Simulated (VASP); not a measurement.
# SrIr2: how cutoff and mesh change the relaxed cell

How far does the relaxed cell of SrIr2 depend on cutoff and k mesh? The starting structure is a cell with measured lattice constants from the literature and the atomic positions of a computed structure of the Materials Project. The first relaxation on each setting starts from this cell expanded by 3 % in volume.

Calculated with VASP 6.6.1; Kohn-Sham DFT with plane waves and PAW; PBEsol.

### 1. The structure

The structure is cubic, space group Fd-3m (No. 227). Conventional cell: a = 7.793 Å, b = 7.793 Å, c = 7.793 Å, α = 90.00°, β = 90.00°, γ = 90.00°. Nearest to Ir lie 6 Ir at 2.76 Å and 6 Sr at 3.23 Å. Nearest to Sr lie 12 Ir at 3.23 Å and 4 Sr at 3.37 Å. Farther neighbours are not listed.

### 2. Reference relaxation

This run starts from the cell of an earlier relaxation, which isn't shown; the restart sets up the plane waves anew.

INCAR reads:

```
SYSTEM = SrIr2
PREC = Accurate
ENCUT = 450
EDIFF = 1E-06
NELM = 100
ISMEAR = 1
SIGMA = 0.15
LREAL = .FALSE.
ALGO = Normal
GGA = PS
NBANDS = 34
LASPH = .TRUE.
LORBIT = 11
LWAVE = .FALSE.
LCHARG = .FALSE.
KPAR = 8
IBRION = 2
NSW = 50
ISIF = 3
EDIFFG = -0.006
```

POSCAR reads:

```
SrIr2
1.0
    0.0000000000      3.8236638211      3.8236638211
    3.8236638211      0.0000000000      3.8236638211
    3.8236638211      3.8236638211      0.0000000000
Ir Sr
4 2
Direct
    0.1250000000      0.1250000000      0.1250000000
    0.6250000000      0.1250000000      0.1250000000
    0.1250000000      0.1250000000      0.6250000000
    0.1250000000      0.6250000000      0.1250000000
    0.5000000000      0.5000000000      0.5000000000
    0.7500000000      0.7500000000      0.7500000000
```

KPOINTS reads:

```
Automatic mesh
0
Gamma
8 8 8
0 0 0
```

Potentials, in the order of the species: Ir and Sr_sv (PBE family, release 64).

Launch:

```
$ mpirun -np 8 vasp_std
```

What it wrote:

```text
[banner, memory and clock lines left out]
running    8 mpi-ranks, on    1 nodes
 distrk:  each k-point on    1 cores,    8 groups
 distr:  one band on    1 cores,    1 groups

 POSCAR found type information on POSCAR IrSr
 POSCAR found :  2 types and       6 ions
|                                                                             |
|           W    W    AA    RRRRR   N    N  II  N    N   GGGG   !!!           |
|           W    W   A  A   R    R  NN   N  II  NN   N  G    G  !!!           |
|           W    W  A    A  R    R  N N  N  II  N N  N  G       !!!           |
|           W WW W  AAAAAA  RRRRR   N  N N  II  N  N N  G  GGG   !            |
|           WW  WW  A    A  R   R   N   NN  II  N   NN  G    G                |
|           W    W  A    A  R    R  N    N  II  N    N   GGGG   !!!           |
|                                                                             |
|     For optimal performance we recommend to set                             |
|       NCORE = 2 up to number-of-cores-per-socket                            |
|     NCORE specifies how many cores store one orbital (NPAR=cpu/NCORE).      |
|     This setting can greatly improve the performance of VASP for DFT.       |
|     The default, NCORE=1 might be grossly inefficient on modern             |
|     multi-core architectures or massively parallel machines. Do your        |
|     Unfortunately you need to use the default for GW and RPA                |
|     calculations (for HF NCORE is supported but not extensively tested      |
|     yet).                                                                   |
|                                                                             |

|                                                                             |
|               ----> ADVICE to this user running VASP <----                  |
|                                                                             |
|     You enforced a specific xc type in the INCAR file but a different       |
|     [... a line on the potential file left out ...]
|     I HOPE YOU KNOW WHAT YOU ARE DOING!                                     |
|                                                                             |

 LDA part: xc-table for (Slater+PW92), standard interpolation
 POSCAR, INCAR and KPOINTS ok, starting setup
 FFT: planning ... GRIDC
 FFT: planning ... GRID_SOFT
 FFT: planning ... GRID
 WAVECAR not read
 entering main loop
       N       E                     dE             d eps       ncg     rms          rms(c)
DAV:   1     0.519417005426E+03    0.51942E+03   -0.23741E+04  1972   0.143E+03
DAV:   2     0.287002014031E+01   -0.51655E+03   -0.50381E+03  1990   0.464E+02
DAV:   3    -0.450260474215E+02   -0.47896E+02   -0.46353E+02  2990   0.118E+02
DAV:   4    -0.484308432283E+02   -0.34048E+01   -0.33870E+01  3230   0.279E+01
DAV:   5    -0.485126955722E+02   -0.81852E-01   -0.81746E-01  2902   0.341E+00    0.621E+01
DAV:   6    -0.447821179018E+02    0.37306E+01   -0.31534E+01  2968   0.322E+01    0.132E+01
DAV:   7    -0.444279985497E+02    0.35412E+00   -0.26648E+00  2878   0.100E+01    0.116E+01
DAV:   8    -0.443505201611E+02    0.77478E-01   -0.33001E-01  2596   0.278E+00    0.313E+00
DAV:   9    -0.443399476702E+02    0.10572E-01   -0.67427E-02  3018   0.171E+00    0.111E+00
DAV:  10    -0.443390876228E+02    0.86005E-03   -0.75710E-03  2776   0.444E-01    0.154E-01
DAV:  11    -0.443391438597E+02   -0.56237E-04   -0.40486E-04  3034   0.115E-01    0.866E-02
DAV:  12    -0.443391392958E+02    0.45639E-05   -0.86934E-05  2752   0.473E-02    0.160E-02
DAV:  13    -0.443391395589E+02   -0.26310E-06   -0.32034E-06  1792   0.130E-02
   1 F= -.44339140E+02 E0= -.44336734E+02  d E =-.443391E+02
 curvature:   0.00 expect dE= 0.000E+00 dE for cont linesearch  0.000E+00
 trial: gam= 0.00000 g(F)=  0.901E-49 g(S)=  0.126E-05 ort = 0.000E+00 (trialstep = 0.100E+01)
 search vector abs. value=  0.126E-05
 reached required accuracy - stopping structural energy minimisation
```

Elapsed: 28 s, on 8 MPI ranks of Intel Xeon Platinum 8259CL at 2.50GHz (Skylake/Cascade Lake), shared host; peak memory 2.4 GiB; 2.9 min of CPU time.

The logs omit lines about the potential files and the build; timing stands in the text.

OUTCAR, selected parts (step 2):

```text
ion  position               nearest neighbor table
   1  0.125  0.125  0.125-   2 2.70   3 2.70   4 2.70   3 2.70   4 2.70   2 2.70   6 3.17   5 3.17
                             6 3.17   5 3.17   6 3.17   5 3.17
   2  0.625  0.125  0.125-   1 2.70   3 2.70   4 2.70   1 2.70   3 2.70   4 2.70   5 3.17   6 3.17
                             5 3.17   5 3.17   6 3.17   6 3.17
   3  0.125  0.125  0.625-   1 2.70   1 2.70   2 2.70   4 2.70   4 2.70   2 2.70   6 3.17   5 3.17
                             6 3.17   5 3.17   6 3.17   5 3.17
   4  0.125  0.625  0.125-   1 2.70   3 2.70   1 2.70   2 2.70   3 2.70   2 2.70   5 3.17   6 3.17
                             5 3.17   6 3.17   6 3.17   5 3.17
   5  0.500  0.500  0.500-   1 3.17   3 3.17   4 3.17   1 3.17   2 3.17   3 3.17   1 3.17   2 3.17
                             4 3.17   2 3.17   3 3.17   4 3.17   6 3.31   6 3.31   6 3.31   6 3.31
   6  0.750  0.750  0.750-   2 3.17   3 3.17   4 3.17   1 3.17   2 3.17   4 3.17   1 3.17   2 3.17
                             3 3.17   1 3.17   3 3.17   4 3.17   5 3.31   5 3.31   5 3.31   5 3.31

  LATTYP: Found a face centered cubic cell.
 ALAT       =     7.6473276422

 Subroutine GETGRP returns: Found 48 space group operations
 (whereof 24 operations were pure point group operations)

The static configuration has the point symmetry T_d .
 The point group associated with its full space group is O_h .

 Found     29 irreducible k-points:

   k-points           NKPTS =     29   k-points in BZ     NKDIM =     29   number of bands    NBANDS=     34

   dimension x,y,z NGX =    40 NGY =   40 NGZ =   40
   dimension x,y,z NGXF=    80 NGYF=   80 NGZF=   80

   ENCUT  =  450.0 eV  33.07 Ry    5.75 a.u.   9.35  9.35  9.35*2*pi/ulx,y,z

   NELECT =      56.0000    total number of electrons

 k-points in reciprocal lattice and weights: Automatic mesh
   0.00000000  0.00000000  0.00000000       0.002
   0.12500000  0.00000000  0.00000000       0.016
   0.25000000  0.00000000  0.00000000       0.016
   0.37500000  0.00000000  0.00000000       0.016
   0.50000000  0.00000000  0.00000000       0.008
   0.12500000  0.12500000  0.00000000       0.012
   0.25000000  0.12500000  0.00000000       0.047
   0.37500000  0.12500000  0.00000000       0.047
   0.50000000  0.12500000  0.00000000       0.047
[...]
-0.37500000  0.50000000  0.12500000       0.023
  -0.25000000  0.50000000  0.25000000       0.012

 average (electrostatic) potential at core
       1 -51.5169       2 -51.5169       3 -51.5169       4 -51.5169       5 -33.3296
       6 -33.3296

 E-fermi :   6.0665

 k-point     1 :       0.0000    0.0000    0.0000
  band No.  band energies     occupation
    ...
     22       5.8076      2.03486
     23       5.8076      2.03486
     24       5.8076      2.03486
     25       5.8861      2.07076
     26       5.8861      2.07076
     27       6.9054     -0.00000
     28       6.9054     -0.00000
     29       7.3178     -0.00000
     30       7.4647     -0.00000
     31       7.4647     -0.00000
    ...

 k-point     2 :       0.1250    0.0000    0.0000
  band No.  band energies     occupation
    ...
     22       5.5685      2.00003
     23       5.5685      2.00003
     24       5.7914      2.02631
     25       5.8486      2.05941
     26       5.8486      2.05941
     27       6.6622     -0.00000
     28       6.8297     -0.00000
     29       6.8297     -0.00000
     30       7.4206     -0.00000
     31       7.4898     -0.00000
    ...

 k-point     3 :       0.2500    0.0000    0.0000
  band No.  band energies     occupation
    ...
     23       5.1040      2.00000
     24       5.2804      2.00000
     25       5.7527      2.01174
     26       5.8054      2.03362
     27       5.8054      2.03362
     28       6.3245     -0.03535
     29       6.3245     -0.03535
     30       7.5327     -0.00000
     31       8.0993     -0.00000
     32       8.0993     -0.00000
    ...

  Total        0.0072224      0.0072224      0.0072224     -0.0000000     -0.0000000      0.0000000
  in kB        0.1034963      0.1034963      0.1034963     -0.0000000     -0.0000000      0.0000000
  external PRESSURE =       0.1034963 kB  Pullay stress =       0.0000000 kB

  energy-cutoff  :      450.00
  volume of cell :      111.81
      direct lattice vectors                 reciprocal lattice vectors
     0.000000000  3.823663821  3.823663821    -0.130764634  0.130764634  0.130764634
     3.823663821  0.000000000  3.823663821     0.130764634 -0.130764634  0.130764634
     3.823663821  3.823663821  0.000000000     0.130764634  0.130764634 -0.130764634

 POSITION                                       TOTAL-FORCE (eV/Angst)
 -----------------------------------------------------------------------------------
      0.95592      0.95592      0.95592        -0.000000     -0.000000     -0.000000
      0.95592      2.86775      2.86775        -0.000000     -0.000000     -0.000000
      2.86775      2.86775      0.95592        -0.000000     -0.000000     -0.000000
      2.86775      0.95592      2.86775        -0.000000     -0.000000     -0.000000
      3.82366      3.82366      3.82366        -0.000000     -0.000000     -0.000000
      5.73550      5.73550      5.73550         0.000000      0.000000      0.000000
 -----------------------------------------------------------------------------------
    total drift:                               -0.000000     -0.000000      0.000000

  FREE ENERGIE OF THE ION-ELECTRON SYSTEM (eV)
  ---------------------------------------------------
  free  energy   TOTEN  =       -44.3391395589 eV

  energy  without entropy=      -44.3319228448  energy(sigma->0) =      -44.33673399

 reached required accuracy - stopping structural energy minimisation

 total charge
# of ion       s       p       d       tot
------------------------------------------
    1        0.737   0.505   7.019   8.261
    2        0.737   0.505   7.019   8.261
    3        0.737   0.505   7.019   8.261
    4        0.737   0.505   7.019   8.261
    5        2.038   5.761   0.349   8.149
    6        2.038   5.761   0.349   8.149
--------------------------------------------------
tot          7.025  13.541  28.774  49.340

[... 3 further parts left out ...]
```

CONTCAR:

```
SrIr2
   1.00000000000000
     0.0000000000000000    3.8236638210999998    3.8236638210999998
     3.8236638210999998    0.0000000000000000    3.8236638210999998
     3.8236638210999998    3.8236638210999998    0.0000000000000000
  Ir              Sr
     4     2
Direct
     0.1250000000000000    0.1250000000000000    0.1250000000000000
     0.6250000000000000    0.1250000000000000    0.1250000000000000
     0.1250000000000000    0.1250000000000000    0.6250000000000000
     0.1250000000000000    0.6250000000000000    0.1250000000000000
     0.5000000000000000    0.5000000000000000    0.5000000000000000
     0.7500000000000000    0.7500000000000000    0.7500000000000000
```

The PAW data sets were made with PBE, which is usual practice but a small mismatch for other functionals. The run keeps the 48 symmetry operations of its start, so it cannot find a distortion of lower symmetry.

The reference relaxation ends at 18.635 Å³ an atom. Pressures at 0.985 and 1.015 times this volume, from two more relaxations that aren't shown, give a bulk modulus of 168.0 GPa.

### 3. Relaxation with a cutoff of 230 eV

Against step 2 the input has ENCUT = 230. This run starts from the cell of an earlier relaxation, which isn't shown; the restart sets up the plane waves anew.

INCAR, as its differences from that of step 2:

```diff
@@ -2,3 +2,3 @@
 PREC = Accurate
-ENCUT = 450
+ENCUT = 230
 EDIFF = 1E-06
```

POSCAR, as its differences from that of step 2:

```diff
@@ -2,5 +2,5 @@
 1.0
-    0.0000000000      3.8236638211      3.8236638211
-    3.8236638211      0.0000000000      3.8236638211
-    3.8236638211      3.8236638211      0.0000000000
+    0.0000000000      3.8225328512      3.8225328512
+    3.8225328512      0.0000000000      3.8225328512
+    3.8225328512      3.8225328512      0.0000000000
 Ir Sr
```

KPOINTS is that of step 2.

Launch:

```
$ mpirun -np 8 vasp_std
```

What it wrote:

```text
[banner, memory and clock lines left out]
running    8 mpi-ranks, on    1 nodes
[...]
[... a notice as in an earlier step ...]

 [... a notice as in an earlier step ...]

 LDA part: xc-table for (Slater+PW92), standard interpolation
 POSCAR, INCAR and KPOINTS ok, starting setup
[...]
entering main loop
       N       E                     dE             d eps       ncg     rms          rms(c)
DAV:   1     0.275270504597E+03    0.27527E+03   -0.16579E+04  1980   0.849E+02
DAV:   2    -0.204257367258E+02   -0.29570E+03   -0.28657E+03  2066   0.338E+02
DAV:   3    -0.473155302066E+02   -0.26890E+02   -0.26239E+02  3382   0.747E+01
DAV:   4    -0.485099411471E+02   -0.11944E+01   -0.11883E+01  2848   0.147E+01
[...]
DAV:  11    -0.443781633472E+02   -0.53681E-04   -0.29346E-04  2558   0.916E-02    0.108E-01
DAV:  12    -0.443781600432E+02    0.33040E-05   -0.28652E-05  2870   0.255E-02    0.967E-03
DAV:  13    -0.443781605868E+02   -0.54355E-06   -0.72746E-06  2344   0.144E-02
[...]
DAV:   6    -0.443780705907E+02   -0.61484E-05   -0.14288E-05  3088   0.181E-02    0.757E-02
DAV:   7    -0.443780866849E+02   -0.16094E-04   -0.18710E-05  2378   0.241E-02    0.671E-02
DAV:   8    -0.443780804328E+02    0.62521E-05   -0.42501E-06  2116   0.106E-02    0.531E-02
DAV:   9    -0.443780795635E+02    0.86927E-06   -0.23158E-06  1506   0.906E-03
   2 F= -.44378080E+02 E0= -.44375648E+02  d E =0.810232E-04
 trial-energy change:    0.000081  1 .order    0.000084   -0.000162    0.000331
 step:   0.3291(harm=  0.3291)  dis= 0.00000  next Energy=   -44.378187 (dE=-0.267E-04)
[...]
N       E                     dE             d eps       ncg     rms          rms(c)
DAV:   1    -0.443788749758E+02   -0.79454E-03   -0.19687E-02  2172   0.113E+00    0.256E-01
DAV:   2    -0.443782320419E+02    0.64293E-03   -0.33370E-03  2532   0.377E-01    0.678E-02
DAV:   3    -0.443781933071E+02    0.38735E-04   -0.16888E-04  2646   0.678E-02    0.313E-02
DAV:   4    -0.443781829805E+02    0.10327E-04   -0.96868E-05  2964   0.401E-02    0.583E-02
DAV:   5    -0.443781837333E+02   -0.75282E-06   -0.83281E-06  2518   0.107E-02
   3 F= -.44378184E+02 E0= -.44375757E+02  d E =-.231465E-04
[...]
reached required accuracy - stopping structural energy minimisation
```

The job ended after 18 s (8 MPI ranks; peak memory 1.5 GiB; 2.3 min of CPU time).

From OUTCAR (step 3):

```text
  Total        0.0274409      0.0274409      0.0274409      0.0000000      0.0000000      0.0000000
  in kB        0.3938291      0.3938291      0.3938291      0.0000000      0.0000000      0.0000000
  external PRESSURE =       0.3938291 kB  Pullay stress =       0.0000000 kB

 POSITION                                       TOTAL-FORCE (eV/Angst)
 -----------------------------------------------------------------------------------
      0.95543      0.95543      0.95543         0.000000      0.000000     -0.000000
      0.95543      2.86628      2.86628         0.000000      0.000000     -0.000000
      2.86628      2.86628      0.95543         0.000000      0.000000     -0.000000
      2.86628      0.95543      2.86628         0.000000      0.000000     -0.000000
      3.82170      3.82170      3.82170         0.000000      0.000000      0.000000
      5.73255      5.73255      5.73255        -0.000000     -0.000000      0.000000
 -----------------------------------------------------------------------------------
    total drift:                                0.000000      0.000000      0.000000

  FREE ENERGIE OF THE ION-ELECTRON SYSTEM (eV)
  ---------------------------------------------------
  free  energy   TOTEN  =       -44.3781837333 eV

  energy  without entropy=      -44.3709027963  energy(sigma->0) =      -44.37575675

[... 2 parts as in an earlier step ...]

[... 2 further parts left out ...]
[key lines of the parts left out:]
E-fermi :   6.0878
```

With a cutoff of 230 eV the cell ends at 18.606 Å³ an atom, -0.15 % from the reference; the bulk modulus is 169.4 GPa against 168.0 GPa.

### 4. Relaxation with a 5×5×5 mesh

Against step 2 the input has a 5×5×5 mesh. This run starts from the cell of an earlier relaxation, which isn't shown; the restart sets up the plane waves anew.

INCAR, as its differences from that of step 3:

```diff
@@ -2,3 +2,3 @@
 PREC = Accurate
-ENCUT = 230
+ENCUT = 450
 EDIFF = 1E-06
```

POSCAR, as its differences from that of step 3:

```diff
@@ -2,5 +2,5 @@
 1.0
-    0.0000000000      3.8225328512      3.8225328512
-    3.8225328512      0.0000000000      3.8225328512
-    3.8225328512      3.8225328512      0.0000000000
+    0.0000000000      3.8242722831      3.8242722831
+    3.8242722831      0.0000000000      3.8242722831
+    3.8242722831      3.8242722831      0.0000000000
 Ir Sr
```

KPOINTS reads:

```
Automatic mesh
0
Gamma
5 5 5
0 0 0
```

Launch:

```
$ mpirun -np 8 vasp_std
```

What it wrote:

```text
[... set-up lines as in an earlier step ...]
 entering main loop
       N       E                     dE             d eps       ncg     rms          rms(c)
DAV:   1     0.510459639727E+03    0.51046E+03   -0.23610E+04   680   0.143E+03
DAV:   2     0.255027372879E+01   -0.50791E+03   -0.49459E+03   680   0.463E+02
DAV:   3    -0.453604144065E+02   -0.47911E+02   -0.46570E+02  1074   0.117E+02
DAV:   4    -0.483764376017E+02   -0.30160E+01   -0.29918E+01  1048   0.273E+01
[...]
DAV:  12    -0.443169134249E+02    0.10779E-04   -0.21250E-04   962   0.759E-02    0.271E-02
DAV:  13    -0.443169120267E+02    0.13983E-05   -0.13362E-05   970   0.242E-02    0.382E-03
DAV:  14    -0.443169121417E+02   -0.11505E-06   -0.60909E-07   398   0.437E-03
   1 F= -.44316912E+02 E0= -.44314124E+02  d E =-.443169E+02
[...]
reached required accuracy - stopping structural energy minimisation
```

The job ended after 15 s (8 MPI ranks; peak memory 2.1 GiB; 1.9 min of CPU time).

OUTCAR, selected parts (step 4):

```text
  Total       -0.0023274     -0.0023274     -0.0023274      0.0000000      0.0000000      0.0000000
  in kB       -0.0333355     -0.0333355     -0.0333355      0.0000000      0.0000000      0.0000000
  external PRESSURE =      -0.0333355 kB  Pullay stress =       0.0000000 kB

 POSITION                                       TOTAL-FORCE (eV/Angst)
 -----------------------------------------------------------------------------------
      0.95607      0.95607      0.95607         0.000000     -0.000000      0.000000
      0.95607      2.86820      2.86820         0.000000     -0.000000      0.000000
      2.86820      2.86820      0.95607         0.000000     -0.000000      0.000000
      2.86820      0.95607      2.86820         0.000000     -0.000000      0.000000
      3.82427      3.82427      3.82427         0.000000      0.000000      0.000000
      5.73641      5.73641      5.73641        -0.000000     -0.000000     -0.000000
 -----------------------------------------------------------------------------------
    total drift:                               -0.000000     -0.000000      0.000000

  FREE ENERGIE OF THE ION-ELECTRON SYSTEM (eV)
  ---------------------------------------------------
  free  energy   TOTEN  =       -44.3169121417 eV

  energy  without entropy=      -44.3085467963  energy(sigma->0) =      -44.31412369

[... 1 part as in an earlier step ...]

[... 3 further parts left out ...]
[key lines of the parts left out:]
E-fermi :   6.0794
```

With a 5×5×5 mesh the cell ends at 18.643 Å³ an atom, +0.05 % from the reference; the bulk modulus is 168.0 GPa against 168.0 GPa.

[end of part 1 of 2]

[Lines on the potential files, build, host, timing and source positions are cut from VASP's logs without a mark.]

[Logs are printed without paths, hosts, clocks, repeated set-up lines and the standing remarks that a program may print on its own settings, such as how far it seeks lower states.]

[Hosts, paths, dates, database ids (printed as entryN), source tags and the programs' standing remarks are cut or masked in the printed files.]
